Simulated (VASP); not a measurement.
# CoGe (P2_13) in VASP: single point with PBEsol

Aim: the single point of CoGe with PBEsol.

Program: VASP 6.6.1. These are calculated values, not measurements. Logs are shortened: lines on timing, memory, paths and dates and some standing lists are left out, and cuts for length are marked.

## 1. The cell of the first run

The structure is cubic, space group P2_13 (No. 198). Conventional cell: a = 4.579 Å, b = 4.579 Å, c = 4.579 Å, α = 90.00°, β = 90.00°, γ = 90.00°. Co (site symmetry 3) has 7 Ge at 2.36 to 2.57 Å and 6 Co at 2.81 Å within 3.1 Å. Ge (site symmetry 3) has 7 Co at 2.36 to 2.57 Å and 6 Ge at 2.84 Å within 3.1 Å.

## 2. Single point, PBEsol, collinear spin, ferrimagnetic start

The input, INCAR:

```
PREC = Accurate
ENCUT = 520
EDIFF = 1E-6
ISMEAR = 0
SIGMA = 0.1
LREAL = False
LASPH = True
NELM = 150
ALGO = Normal
ISIF = 2
LWAVE = False
LCHARG = False
ISPIN = 2
MAGMOM = 2.5 2.5 2.5 -2.5 0 0 0 0
LORBIT = 11
LMAXMIX = 4
GGA = PS
NBANDS = 60
```

The input, KPOINTS:

```
regular mesh
0
Gamma
  6 6 6
```

The input, POSCAR:

```
CoGe
1.0
    4.5794746600      0.0000000000      0.0000000000
    0.0000000000      4.5794746600      0.0000000000
    0.0000000000      0.0000000000      4.5794746600
Co Ge
4 4
Direct
    0.1368306200      0.1368306200      0.1368306200
    0.3631693800      0.8631693800      0.6368306200
    0.6368306200      0.3631693800      0.8631693800
    0.8631693800      0.6368306200      0.3631693800
    0.8398082100      0.8398082100      0.8398082100
    0.6601917900      0.1601917900      0.3398082100
    0.3398082100      0.6601917900      0.1601917900
    0.1601917900      0.3398082100      0.6601917900
```

Potentials or basis: VASP PAW PBE potentials, release 64 (Co, Ge_d).

Command:

```
$ cat potpaw_PBE.64/Co/POTCAR potpaw_PBE.64/Ge_d/POTCAR > POTCAR
$ mpirun -np 1 vasp_std > vasp.out
```

OUTCAR:

```text
PREC = Accurate
   ENCUT = 520
   EDIFF = 1E-6
   ISMEAR = 0
   LREAL = False
   LASPH = True
   NELM = 150
   ISIF = 2
   ISPIN = 2
   LORBIT = 11
   GGA = PS

 ion  position               nearest neighbor table
   1  0.137  0.137  0.137-   5 2.36   6 2.37   7 2.37   8 2.37   6 2.57   7 2.57   8 2.57   3 2.81
                             4 2.81   2 2.81   2 2.81   4 2.81   3 2.81
   2  0.363  0.863  0.637-   6 2.36   5 2.37   7 2.37   8 2.37   5 2.57   8 2.57   7 2.57   1 2.81
                             1 2.81   3 2.81   3 2.81   4 2.81   4 2.81
   3  0.637  0.363  0.863-   7 2.36   6 2.37   5 2.37   8 2.37   8 2.57   6 2.57   5 2.57   1 2.81
                             4 2.81   2 2.81   2 2.81   4 2.81   1 2.81
   4  0.863  0.637  0.363-   8 2.36   6 2.37   7 2.37   5 2.37   7 2.57   5 2.57   6 2.57   1 2.81
                             3 2.81   2 2.81   1 2.81   2 2.81   3 2.81
   5  0.840  0.840  0.840-   1 2.36   2 2.37   3 2.37   4 2.37   2 2.57   3 2.57   4 2.57   6 2.84
                             7 2.84   8 2.84   6 2.84   8 2.84   7 2.84
   6  0.660  0.160  0.340-   2 2.36   1 2.37   3 2.37   4 2.37   1 2.57   4 2.57   3 2.57   8 2.84
                             5 2.84   5 2.84   7 2.84   7 2.84   8 2.84
   7  0.340  0.660  0.160-   3 2.36   2 2.37   1 2.37   4 2.37   4 2.57   2 2.57   1 2.57   8 2.84
                             5 2.84   8 2.84   6 2.84   6 2.84   5 2.84
   8  0.160  0.340  0.660-   4 2.36   2 2.37   3 2.37   1 2.37   3 2.57   1 2.57   2 2.57   7 2.84
                             5 2.84   7 2.84   5 2.84   6 2.84   6 2.84

  LATTYP: Found a simple cubic cell.
 ALAT       =     4.5794746600

  Lattice vectors:

 A1 = (   4.5794746600,   0.0000000000,   0.0000000000)
 A2 = (   0.0000000000,   4.5794746600,   0.0000000000)
 A3 = (   0.0000000000,   0.0000000000,   4.5794746600)

Analysis of symmetry for initial positions (statically):
=====================================================================
 Subroutine PRICEL returns:
 Original cell was already a primitive cell.

 Routine SETGRP: Setting up the symmetry group for a
 simple cubic supercell.

 Subroutine GETGRP returns: Found 12 space group operations
 (whereof  3 operations were pure point group operations)
 out of a pool of 48 trial point group operations.

The static configuration has the point symmetry C_3 .
 The point group associated with its full space group is T   .

Analysis of symmetry for dynamics (positions and initial velocities):
=====================================================================
 Subroutine PRICEL returns:
 Original cell was already a primitive cell.

 Routine SETGRP: Setting up the symmetry group for a
 simple cubic supercell.

 Subroutine GETGRP returns: Found 12 space group operations
 (whereof  3 operations were pure point group operations)
 out of a pool of 48 trial point group operations.

The dynamic configuration has the point symmetry C_3 .
 The point group associated with its full space group is T   .

Analysis of structural, dynamic, and magnetic symmetry:
=====================================================================
 Subroutine PRICEL returns:
 Original cell was already a primitive cell.

 Routine SETGRP: Setting up the symmetry group for a
 simple cubic supercell.

 Subroutine GETGRP returns: Found  3 space group operations
 (whereof  1 operations were pure point group operations)
 out of a pool of 48 trial point group operations.

The overall configuration has the point symmetry C_1 .
 The point group associated with its full space group is C_3 .

 Subroutine INISYM returns: Found  3 space group operations
 (whereof  1 operations are pure point group operations),
 and found     1 'primitive' translations

----------------------------------------------------------------------------------------

                                     Primitive cell

  volume of cell :      96.0389

  direct lattice vectors                    reciprocal lattice vectors
     4.579474660  0.000000000  0.000000000     0.218365659  0.000000000  0.000000000
     0.000000000  4.579474660  0.000000000     0.000000000  0.218365659  0.000000000
     0.000000000  0.000000000  4.579474660     0.000000000  0.000000000  0.218365659

  length of vectors
     4.579474660  4.579474660  4.579474660     0.218365659  0.218365659  0.218365659

  position of ions in fractional coordinates (direct lattice)
     0.136830620  0.136830620  0.136830620
     0.363169380  0.863169380  0.636830620
     0.636830620  0.363169380  0.863169380
     0.863169380  0.636830620  0.363169380
     0.839808210  0.839808210  0.839808210
     0.660191790  0.160191790  0.339808210
     0.339808210  0.660191790  0.160191790
     0.160191790  0.339808210  0.660191790

  ion indices of the primitive-cell ions
   primitive index   ion index
                 1           1
                 2           2
                 3           3
                 4           4
                 5           5
                 6           6
                 7           7
                 8           8

----------------------------------------------------------------------------------------

 KPOINTS: regular mesh

Automatic generation of k-mesh.
 Grid dimensions read from file:
 generate k-points for:    6    6    6

 Generating k-lattice:

  Cartesian coordinates                     Fractional coordinates (reciprocal lattice)
     0.036394276  0.000000000  0.000000000     0.166666667  0.000000000  0.000000000
     0.000000000  0.036394276  0.000000000     0.000000000  0.166666667  0.000000000
     0.000000000  0.000000000  0.036394276     0.000000000  0.000000000  0.166666667

  Length of vectors
     0.036394276  0.036394276  0.036394276

  Shift w.r.t. Gamma in fractional coordinates (k-lattice)
     0.000000000  0.000000000  0.000000000

 Subroutine IBZKPT returns following result:
 ===========================================

 Found     40 irreducible k-points:

 Following reciprocal coordinates:
            Coordinates               Weight
  0.000000  0.000000  0.000000      1.000000
  0.166667  0.000000  0.000000      6.000000
  0.333333  0.000000  0.000000      6.000000
  0.500000  0.000000  0.000000      3.000000
  0.166667  0.166667  0.000000      6.000000
  0.166667  0.000000  0.166667      6.000000
[... 16 lines left out ...]
  0.166667 -0.333333  0.166667      6.000000
  0.500000  0.166667  0.166667      6.000000
 [... further k-points ...]
   k-points           NKPTS =     40   k-points in BZ     NKDIM =     40   number of bands    NBANDS=     60
   number of dos      NEDOS =    301   number of ions     NIONS =      8
   total plane-waves  NPLWV =  46656
   dimension x,y,z NGX =    36 NGY =   36 NGZ =   36
   dimension x,y,z NGXF=    72 NGYF=   72 NGZF=   72
   ions per type =               4   4
   NGX,Y,Z   is equivalent  to a cutoff of  13.07, 13.07, 13.07 a.u.
   NGXF,Y,Z  is equivalent  to a cutoff of  26.14, 26.14, 26.14 a.u.
 SYSTEM =  unknown system
   PREC   = accura    normal or accurate (medium, high low for compatibility)
   ISTART =      0    job   : 0-new  1-cont  2-samecut
   ICHARG =      2    charge: 1-file 2-atom 10-const
   ISPIN  =      2    spin polarized calculation?
   LNONCOLLINEAR =      F non collinear calculations
   LSORBIT =      F    spin-orbit coupling
   LASPH  =      T    aspherical Exc in radial PAW
   ENCUT  =  520.0 eV  38.22 Ry    6.18 a.u.   8.51  8.51  8.51*2*pi/ulx,y,z
   NELM   =    150;   NELMIN=  2; NELMDL= -5     # of ELM steps
   EDIFF  = 0.1E-05   stopping-criterion for ELM
   LREAL  =      F    real-space projection
   EDIFFG = 0.1E-04   stopping-criterion for IOM
   NSW    =      0    number of steps for IOM
   IBRION =     -1    ionic relax: 0-MD 1-quasi-New 2-CG
   NFREE  =      0    steps in history (QN), initial steepest desc. (CG)
   ISIF   =      2    stress and relaxation
   ISYM   =      2    0-nonsym 1-usesym 2-fastsym
   POTIM  = 0.5000    time-step for ionic-motion
   TEBEG  =    0.0;   TEEND  =   0.0 temperature during run
   PSTRESS=    0.0 pullay stress
   NELECT =      92.0000    total number of electrons
   NUPDOWN=      -1.0000    fix difference up-down
   EMIN   =  10.00;   EMAX   =-10.00  energy-range for DOS
   EFERMI =   0.00;   METHOD = LEGACY
   ISMEAR =     0;   SIGMA  =   0.10  broadening in eV -4-tet -1-fermi 0-gaus
   EFERMI_NEDOS =   21; number of points for ismear=-14 and -15
   IALGO  =     38    algorithm
   IMIX   =      4    mixing-type and parameters
     AMIX     =   0.40;   BMIX     =  1.00
     AMIX_MAG =   1.60;   BMIX_MAG =  1.00
  volume/ion in A,a.u.               =      12.00        81.01
  Fermi-wavevector in a.u.,A,eV,Ry     =   1.613820  3.049678 35.435220  2.604415
  Thomas-Fermi vector in A             =   2.708828
   LORBIT       =     11    0 simple, 1 ext, 2 COOP (PROOUT), +10 PAW based schemes
   GGA     = PS    functional components
   LHFCALC =     F    Hartree Fock is set to
   AEXX    =    0.0000 exact exchange contribution
   IVDW    =     0    specifies the selected vdW correction
   LEPSILON=     F    determine dielectric tensor
   LRPA    =     F    only Hartree local field effects (RPA)
 spin polarized calculation
 Gauss-broadening in eV      SIGMA  =   0.10
  energy-cutoff  :      520.00
  volume of cell :       96.04
 maximum number of plane-waves:      2624
 NGX is ok and might be reduce to    36
   NGX = 17   NGY = 17   NGZ = 17

 number of electron      92.0000083 magnetization      -0.0009323

 number of electron      92.0000083 magnetization       0.0004745

 Free energy of the ion-electron system (eV)
  ---------------------------------------------------
  ext. energy  EPLUGINS =         0.00000000
  ---------------------------------------------------
  free energy    TOTEN  =       -53.13058416 eV

  energy without entropy =      -53.12033723  energy(sigma->0) =      -53.12546070

 E-fermi :  10.5101     XC(G=0): -13.4392

 val. band max:       10.4984058406   @ k =   0.5000   0.5000   0.0000
 cond. band min:      10.5276035845   @ k =   0.5000   0.5000   0.3333
 fundamental gap:      0.0291977439
 Fermi energy:        10.5101354338

 spin component 1

 k-point     1 :       0.0000    0.0000    0.0000
  band No.  band energies     occupation
      1     -14.2502      1.00000
      2     -14.2502      1.00000
      3     -14.2500      1.00000
      4     -14.2066      1.00000
      5     -14.2066      1.00000
      6     -14.2064      1.00000
[... 1453 lines left out ...]
     57      17.0650      0.00000
     58      17.0650      0.00000

 [... further k-points ...]

 spin component 2

 k-point     1 :       0.0000    0.0000    0.0000
  band No.  band energies     occupation
      1     -14.2502      1.00000
      2     -14.2502      1.00000
      3     -14.2500      1.00000
      4     -14.2066      1.00000
      5     -14.2066      1.00000
      6     -14.2064      1.00000
[... 1453 lines left out ...]
     57      17.0650      0.00000
     58      17.0650      0.00000

 [... further k-points ...]

 [bands above 58 left out]

------------------------ aborting loop because EDIFF is reached ----------------------------------------

  FORCE on cell =-STRESS in cart. coord.  units (eV):
  Direction    XX          YY          ZZ          XY          YZ          ZX
  --------------------------------------------------------------------------------------
  -------------------------------------------------------------------------------------
  Total       -0.6690188     -0.6690188     -0.6690188     -0.0002547     -0.0002547      0.0002547
  in kB      -11.1609702    -11.1609702    -11.1609702     -0.0042493     -0.0042493      0.0042493
  external PRESSURE =     -11.1609702 kB  Pullay stress =       0.0000000 kB

 VOLUME and BASIS-vectors are now :
 -----------------------------------------------------------------------------
  energy-cutoff  :      520.00
  volume of cell :       96.04
      direct lattice vectors                 reciprocal lattice vectors
     4.579474660  0.000000000  0.000000000     0.218365659  0.000000000  0.000000000
     0.000000000  4.579474660  0.000000000     0.000000000  0.218365659  0.000000000
     0.000000000  0.000000000  4.579474660     0.000000000  0.000000000  0.218365659

 POSITION                                       TOTAL-FORCE (eV/Angst)
 -----------------------------------------------------------------------------------
      0.62661      0.62661      0.62661         0.023613      0.023625      0.023682
      1.66312      3.95286      2.91635        -0.023625     -0.023682      0.023613
      2.91635      1.66312      3.95286         0.023682     -0.023613     -0.023625
      3.95286      2.91635      1.66312        -0.023634      0.023634     -0.023634
      3.84588      3.84588      3.84588        -0.002160     -0.002224     -0.002230
      3.02333      0.73359      1.55614         0.002224      0.002230     -0.002160
      1.55614      3.02333      0.73359        -0.002230      0.002160      0.002224
      0.73359      1.55614      3.02333         0.002131     -0.002131      0.002131
 -----------------------------------------------------------------------------------
    total drift:                                0.000002     -0.000003      0.000003

  FREE ENERGIE OF THE ION-ELECTRON SYSTEM (eV)
  ---------------------------------------------------
  free  energy   TOTEN  =       -53.1305841630 eV

  energy  without entropy=      -53.1203372333  energy(sigma->0) =      -53.12546070

 total charge

# of ion       s       p       d       tot
------------------------------------------
    1        0.393   0.522   7.543   8.458
    2        0.393   0.522   7.543   8.458
    3        0.393   0.522   7.543   8.458
    4        0.393   0.522   7.543   8.458
    5        1.108   1.257  10.139  12.503
    6        1.108   1.257  10.139  12.503
    7        1.108   1.257  10.139  12.503
    8        1.108   1.257  10.139  12.503
--------------------------------------------------
tot          6.002   7.112  70.728  83.843

 magnetization (x)

# of ion       s       p       d       tot
------------------------------------------
    1        0.000  -0.000   0.000   0.000
    2        0.000  -0.000   0.000   0.000
    3        0.000  -0.000   0.000   0.000
    4       -0.000  -0.000   0.000   0.000
    5       -0.000  -0.000  -0.000  -0.000
    6       -0.000  -0.000  -0.000  -0.000
    7       -0.000  -0.000  -0.000  -0.000
    8       -0.000  -0.000  -0.000  -0.000
--------------------------------------------------
tot         -0.000  -0.000   0.000   0.000
```

It took 4.9 min on 1 thread of Oxide Virtual Turin-like, shared host; peak memory 0.42 GiB.

Results:

- Free energy: -53.1306 eV
- Pressure: -1.1 GPa
- Largest force: 0.041 eV/Å
- Band gap on the k mesh: zero (filled and empty bands overlap)
- Net moment: 0.00 μB per cell
- Valence electrons inside the program's atomic spheres: Co 8.46; Ge 12.50

Forces on the atoms (eV/Å):
```
Co   0.024  0.024  0.024
Co  -0.024 -0.024  0.024
Co   0.024 -0.024 -0.024
Co  -0.024  0.024 -0.024
Ge  -0.002 -0.002 -0.002
Ge   0.002  0.002 -0.002
Ge  -0.002  0.002  0.002
Ge   0.002 -0.002  0.002
```

Levels at points of the mesh, in eV from the Fermi level:
Spin up:
| k point | band 42 | band 43 | band 44 | band 45 | band 46 | band 47 | band 48 | band 49 | band 50 | band 51 |
| --- | --- | --- | --- | --- | --- | --- | --- | --- | --- | --- |
| (0.00, 0.00, 0.00) | -0.77 | -0.69 | -0.69 | -0.07 | -0.07 | -0.07 | 1.87 | 1.87 | 1.87 | 2.84 |
| (0.50, 0.00, 0.00) | -0.92 | -0.59 | -0.59 | -0.42 | -0.42 | 0.95 | 0.95 | 1.01 | 1.01 | 3.78 |
| (0.50, 0.50, 0.00) | -1.35 | -0.88 | -0.88 | -0.01 | -0.01 | 0.36 | 0.36 | 1.51 | 1.51 | 2.20 |
| (0.50, 0.50, 0.50) | -1.01 | -1.01 | -1.01 | -0.23 | -0.23 | -0.23 | -0.23 | 4.60 | 4.60 | 4.60 |
Spin down:
```tsv
k point	band 44	band 45	band 46	band 47	band 48	band 49
(0.00, 0.00, 0.00)	-0.69	-0.07	-0.07	-0.07	1.87	1.87
(0.50, 0.00, 0.00)	-0.59	-0.42	-0.42	0.95	0.95	1.01
(0.50, 0.50, 0.00)	-0.88	-0.01	-0.01	0.36	0.36	1.51
(0.50, 0.50, 0.50)	-1.01	-0.23	-0.23	-0.23	-0.23	4.60
```

Caveat: the moments typed at the start vanished in this run; the PAW data sets were made with another functional, which shifts forces and pressure a little.

The gap in the log of VASP goes by the Fermi energy; the results here count the filled bands.